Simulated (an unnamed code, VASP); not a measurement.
# BeCo in two plane-wave programs, part 2 of 2

Aim: how closely do two programs agree when they are given the same cell, functional and k mesh? The cell is taken from a series of runs on this material, whose earlier steps may have relaxed, scaled, displaced or heated it; both programs get it as it stands.

VASP 6.6.1 and the unnamed code.

So far: The starting structure; the unnamed code: zone-centre phonons, PBEsol.

### 3. VASP: zone-centre phonons, PBEsol

Level of this step: PBEsol, spin-polarised from a ferromagnetic start; plane waves and PAW (Be, Co) (VASP).

The same cell, functional, mesh and smearing now go to VASP, with its own data sets.

Lines of VASP's logs that name or quote its potential files are left out.

Contents of INCAR:

```
SYSTEM = BeCo
PREC = Accurate
ENCUT = 600
EDIFF = 1E-08
NELM = 200
ISMEAR = 0
SIGMA = 0.15
LREAL = .FALSE.
ALGO = Normal
GGA = PS
NBANDS = 13
ISPIN = 2
MAGMOM = 0.02 -0.41
LASPH = .TRUE.
LMAXMIX = 4
LORBIT = 11
LWAVE = .FALSE.
LCHARG = .FALSE.
ISIF = 2
IBRION = 8
GGA_COMPAT = .FALSE.
KPAR = 2
```

Contents of POSCAR:

```
BeCo
1.0
    2.5675119103      0.0000000000      0.0000000000
    0.0000000000      2.5675119103      0.0000000000
    0.0000000000      0.0000000000      2.5675119103
Be Co
1 1
Direct
    0.0000000000      0.0000000000      0.0000000000
    0.5000000000      0.5000000000      0.5000000000
```

Contents of KPOINTS:

```
Automatic mesh
0
Gamma
16 16 16
0 0 0
```

PAW data sets: Be and Co (PBE family, release 64).

Command:

```
> mpirun -np 2 vasp_std
```

Numbers of over 12 decimals in the logs are rounded to 6 here.

The program printed:

```text
[banner, memory and clock lines left out]
running    2 mpi-ranks, on    1 nodes
 distrk:  each k-point on    1 cores,    2 groups
 distr:  one band on    1 cores,    1 groups

 POSCAR found type information on POSCAR BeCo
 POSCAR found :  2 types and       2 ions
|                                                                             |
|               ----> ADVICE to this user running VASP <----                  |
|                                                                             |
|     You enforced a specific xc type in the INCAR file but a different       |
|     [... a line on the potential file left out ...]
|     I HOPE YOU KNOW WHAT YOU ARE DOING!                                     |
|                                                                             |

 LDA part: xc-table for (Slater+PW92), standard interpolation
 POSCAR, INCAR and KPOINTS ok, starting setup
 FFT: planning ... GRIDC
 FFT: planning ... GRID_SOFT
 FFT: planning ... GRID
 WAVECAR not read
 entering main loop
       N       E                     dE             d eps       ncg     rms          rms(c)
DAV:   1     0.349010933603E+02    0.34901E+02   -0.57642E+03  8724   0.108E+03
DAV:   2    -0.136737490960E+02   -0.48575E+02   -0.44668E+02  8985   0.188E+02
DAV:   3    -0.154135754781E+02   -0.17398E+01   -0.17100E+01 10480   0.400E+01
DAV:   4    -0.154306365571E+02   -0.17061E-01   -0.17055E-01 10316   0.365E+00
DAV:   5    -0.154310834289E+02   -0.44687E-03   -0.44686E-03 10824   0.576E-01    0.159E+01
DAV:   6    -0.168675858666E+02   -0.14365E+01   -0.75305E+01 10605   0.109E+02    0.180E+01
DAV:   7    -0.124735174122E+02    0.43941E+01   -0.37986E+01 10540   0.628E+01    0.263E+00
DAV:   8    -0.124156990055E+02    0.57818E-01   -0.22722E-01 10481   0.466E+00    0.153E+00
DAV:   9    -0.123966700745E+02    0.19029E-01   -0.67121E-02 13466   0.230E+00    0.547E-01
DAV:  10    -0.123968971754E+02   -0.22710E-03   -0.14622E-03 10159   0.372E-01    0.284E-01
DAV:  11    -0.123975396495E+02   -0.64247E-03   -0.10805E-03 12423   0.329E-01    0.208E-01
DAV:  12    -0.123978779259E+02   -0.33828E-03   -0.41683E-03 11705   0.665E-01    0.844E-02
DAV:  13    -0.123979224007E+02   -0.44475E-04   -0.40577E-04 11545   0.223E-01    0.342E-02
DAV:  14    -0.123979210651E+02    0.13356E-05   -0.49161E-05 10328   0.731E-02    0.144E-02
DAV:  15    -0.123979200842E+02    0.98088E-06   -0.41517E-06 12975   0.174E-02    0.592E-03
DAV:  16    -0.123979204337E+02   -0.34947E-06   -0.38276E-07 11307   0.564E-03    0.460E-03
DAV:  17    -0.123979205908E+02   -0.15710E-06   -0.33539E-07 11363   0.588E-03    0.176E-03
DAV:  18    -0.123979206066E+02   -0.15755E-07   -0.11493E-07  8425   0.348E-03    0.131E-04
DAV:  19    -0.123979206067E+02   -0.97657E-10   -0.30658E-09  4835   0.489E-04
   1 F= -.12397921E+02 E0= -.12388061E+02  d E =-.197191E-01  mag=    -0.3618
 Linear response reoptimize wavefunctions to high precision
DAV:   1    -0.123979206058E+02    0.84276E-09   -0.26358E-10  5845   0.189E-04
DAV:   2    -0.123979206058E+02   -0.96634E-11   -0.29785E-11  4680   0.599E-05
 Linear response DOF=           2
 Linear response progress:
  Degree of freedom:   1/  2
       N       E                     dE             d eps       ncg     rms          rms(c)
RMM:   1    -0.876093952925E-02   -0.87609E-02    0.13368E-03 45588   0.563E-01
RMM:   2    -0.875847855175E-02    0.24610E-05   -0.20515E-04 31322   0.222E-01    0.792E-02
RMM:   3    -0.867301918371E-02    0.85459E-04   -0.98775E-05 35139   0.745E-02    0.392E-02
RMM:   4    -0.880210330451E-02   -0.12908E-03   -0.80540E-05 35216   0.602E-02    0.384E-03
RMM:   5    -0.880436496069E-02   -0.22617E-05   -0.37100E-06 36348   0.134E-02    0.270E-03
RMM:   6    -0.880693475613E-02   -0.25698E-05   -0.21644E-07 35680   0.456E-03    0.925E-04
RMM:   7    -0.880820646916E-02   -0.12717E-05   -0.52799E-08 36196   0.187E-03    0.508E-04
RMM:   8    -0.880855970578E-02   -0.35324E-06   -0.40883E-09 36393   0.758E-04    0.201E-04
RMM:   9    -0.880855792307E-02    0.17827E-08   -0.67608E-10 40468   0.224E-04    0.955E-05
 first order change of Fermi-energy  -0.71146E-03
 force on displaced ion       1 direction 1 :  -8.450   0.000  -0.000
 Linear response progress:
  Degree of freedom:   2/  2
       N       E                     dE             d eps       ncg     rms          rms(c)
RMM:   1    -0.163395416980E+00   -0.16340E+00   -0.99071E-02 29757   0.239E+00
RMM:   2    -0.163505495152E+00   -0.11008E-03   -0.31469E-03 33182   0.522E-01    0.196E-01
RMM:   3    -0.163277165651E+00    0.22833E-03   -0.30618E-04 35490   0.130E-01    0.109E-01
RMM:   4    -0.163352657804E+00   -0.75492E-04   -0.18002E-04 37173   0.946E-02    0.788E-02
RMM:   5    -0.163501659602E+00   -0.14900E-03   -0.63734E-05 37711   0.572E-02    0.880E-03
RMM:   6    -0.163484505190E+00    0.17154E-04   -0.18172E-06 38946   0.126E-02    0.503E-03
RMM:   7    -0.163463628564E+00    0.20877E-04   -0.29330E-07 35430   0.561E-03    0.193E-03
RMM:   8    -0.163461523643E+00    0.21049E-05   -0.63781E-08 35561   0.304E-03    0.890E-04
RMM:   9    -0.163460467709E+00    0.10559E-05   -0.14243E-08 39505   0.118E-03    0.484E-04
RMM:  10    -0.163456579939E+00    0.38878E-05   -0.36270E-09 40232   0.446E-04    0.197E-04
RMM:  11    -0.163454405021E+00    0.21749E-05   -0.98071E-10 39630   0.216E-04    0.234E-05
RMM:  12    -0.163454239805E+00    0.16522E-06   -0.48326E-10 41443   0.722E-05    0.979E-06
RMM:  13    -0.163454245946E+00   -0.61416E-08   -0.40476E-10 41962   0.273E-05    0.552E-06
 first order change of Fermi-energy   0.29655E-02
 force on displaced ion       2 direction 1 :  -8.440  -0.000  -0.000
 Linear response finished
```

OUTCAR, selected parts (step 3):

```text
ion  position               nearest neighbor table
   1  0.000  0.000  0.000-   2 2.22   2 2.22   2 2.22   2 2.22   2 2.22   2 2.22   2 2.22   2 2.22

  LATTYP: Found a simple cubic cell.
 ALAT       =     2.5675119103

 Subroutine GETGRP returns: Found 48 space group operations
 (whereof 48 operations were pure point group operations)

The static configuration has the point symmetry O_h .

 Found    165 irreducible k-points:

   k-points           NKPTS =    165   k-points in BZ     NKDIM =    165   number of bands    NBANDS=     13

   dimension x,y,z NGX =    24 NGY =   24 NGZ =   24
   dimension x,y,z NGXF=    48 NGYF=   48 NGZF=   48

   ENCUT  =  600.0 eV  44.10 Ry    6.64 a.u.   5.13  5.13  5.13*2*pi/ulx,y,z

   NELECT =      11.0000    total number of electrons

 k-points in reciprocal lattice and weights: Automatic mesh
   0.00000000  0.00000000  0.00000000       0.000
   0.06250000  0.00000000  0.00000000       0.001
   0.12500000  0.00000000  0.00000000       0.001
   0.18750000  0.00000000  0.00000000       0.001
   0.25000000  0.00000000  0.00000000       0.001
   0.31250000  0.00000000  0.00000000       0.001
   0.37500000  0.00000000  0.00000000       0.001
   0.43750000  0.00000000  0.00000000       0.001
   0.50000000  0.00000000  0.00000000       0.001
[...]
0.50000000  0.50000000  0.43750000       0.001
   0.50000000  0.50000000  0.50000000       0.000

 average (electrostatic) potential at core
       1 -29.3241       2 -78.5859

  Total       -0.0393766     -0.0393766     -0.0393766      0.0000000      0.0000000      0.0000000
  in kB       -3.7274429     -3.7274429     -3.7274429      0.0000000      0.0000000      0.0000000
  external PRESSURE =      -3.7274429 kB  Pullay stress =       0.0000000 kB

  energy-cutoff  :      600.00
  volume of cell :       16.93
      direct lattice vectors                 reciprocal lattice vectors
     2.567511910  0.000000000  0.000000000     0.389482127  0.000000000  0.000000000
     0.000000000  2.567511910  0.000000000     0.000000000  0.389482127  0.000000000
     0.000000000  0.000000000  2.567511910     0.000000000  0.000000000  0.389482127

 POSITION                                       TOTAL-FORCE (eV/Angst)
 -----------------------------------------------------------------------------------
      0.00000      0.00000      0.00000         0.000000      0.000000      0.000000
      1.28376      1.28376      1.28376         0.000000      0.000000      0.000000
 -----------------------------------------------------------------------------------
    total drift:                                0.000000     -0.000000     -0.000000

 Eigenvectors and eigenvalues of the dynamical matrix
 ----------------------------------------------------

   1 f  =   16.252427 THz   102.117009 2PiTHz  542.122605 cm-1    67.214606 meV
             X         Y         Z           dx          dy          dz
      0.000000  0.000000  0.000000     0.931395    0.000000   -0.000000
      1.283756  1.283756  1.283756    -0.364009   -0.000000    0.000000

   2 f  =   16.252427 THz   102.117009 2PiTHz  542.122605 cm-1    67.214606 meV
             X         Y         Z           dx          dy          dz
      0.000000  0.000000  0.000000    -0.000000   -0.931395    0.000000
      1.283756  1.283756  1.283756    -0.000000    0.364009    0.000000

   3 f  =   16.252427 THz   102.117009 2PiTHz  542.122605 cm-1    67.214606 meV
             X         Y         Z           dx          dy          dz
      0.000000  0.000000  0.000000     0.000000   -0.000000   -0.931395
      1.283756  1.283756  1.283756     0.000000   -0.000000    0.364009

   4 f/i=    0.003521 THz     0.022123 2PiTHz    0.117447 cm-1     0.014562 meV
             X         Y         Z           dx          dy          dz
      0.000000  0.000000  0.000000    -0.350929   -0.016638    0.095259
      1.283756  1.283756  1.283756    -0.897928   -0.042571    0.243741

   5 f/i=    0.003521 THz     0.022123 2PiTHz    0.117447 cm-1     0.014562 meV
             X         Y         Z           dx          dy          dz
      0.000000  0.000000  0.000000    -0.088835   -0.086195   -0.342317
      1.283756  1.283756  1.283756    -0.227303   -0.220549   -0.875893

   6 f/i=    0.003521 THz     0.022123 2PiTHz    0.117447 cm-1     0.014562 meV
             X         Y         Z           dx          dy          dz
      0.000000  0.000000  0.000000    -0.038203    0.353265   -0.079038
      1.283756  1.283756  1.283756    -0.097751    0.903904   -0.202235

 ELASTIC MODULI CONTR FROM IONIC RELAXATION (kBar)
 Direction    XX          YY          ZZ          XY          YZ          ZX
 --------------------------------------------------------------------------------
 XX           0.0000      0.0000      0.0000      0.0000      0.0000      0.0000
 YY           0.0000      0.0000      0.0000      0.0000      0.0000      0.0000
 ZZ           0.0000      0.0000      0.0000      0.0000      0.0000      0.0000
 XY           0.0000      0.0000      0.0000      0.0000      0.0000      0.0000
 YZ           0.0000      0.0000      0.0000      0.0000      0.0000      0.0000
 ZX           0.0000      0.0000      0.0000      0.0000      0.0000      0.0000
 --------------------------------------------------------------------------------

 magnetization (x)
# of ion       s       p       d       tot
------------------------------------------
    1        0.005   0.016   0.000   0.021
    2       -0.000  -0.001  -0.383  -0.384
--------------------------------------------------
tot          0.004   0.016  -0.383  -0.363
```

The cell holds one magnetic atom, so no antiferromagnetic order fits into it.

### 4. Differences

Known differences besides the potentials themselves: VASP starts from the moments at which the unnamed code ended; VASP's run holds the zone centre alone; the data sets hold 21 valence electrons in the unnamed code (on norm-conserving files, of PseudoDojo where its log says so) and 11 in VASP; the cutoff is 1306.15 eV in the unnamed code and 600 eV in VASP. Total energies have different zeros and are not compared.

The two programs side by side:

```csv
quantity,unnamed code,VASP,difference
optical mode 1 to 3 (cm⁻¹),542.6,542.1,+0.08 %
```

Modes are paired by rising frequency, not by their patterns, so a pair may set unlike modes beside each other; they are those without the splitting of longitudinal modes. Moments aren't recorded for both runs of this pair, so they may hold unlike magnetic states.

### 5. What came out

| Item | Value |
| --- | --- |
| r.m.s. difference of the optical zone-centre modes, each program's sorted by frequency (zone-centre phonons, PBEsol) | 0.46 cm⁻¹ |

In words: The r.m.s. difference of the optical zone-centre modes, each program's sorted by frequency is 0.46 cm⁻¹ (zone-centre phonons, PBEsol). The data sets hold unlike numbers of valence electrons (21 in the unnamed code and 11 in VASP), so part of the differences may come from the potentials. How closely two codes agree says nothing of how well the functional describes the real material.

[Lines on the potential files, build, host, timing and source positions are cut from VASP's logs without a mark.]

[Logs are printed without paths, hosts, clocks, repeated set-up lines and the standing remarks that a program may print on its own settings, such as how far it seeks lower states.]

[Hosts, paths, dates, database ids (printed as entryN), source tags and the programs' standing remarks are cut or masked in the printed files.]

[VASP runs that did not converge can be left out without a line of their own.]
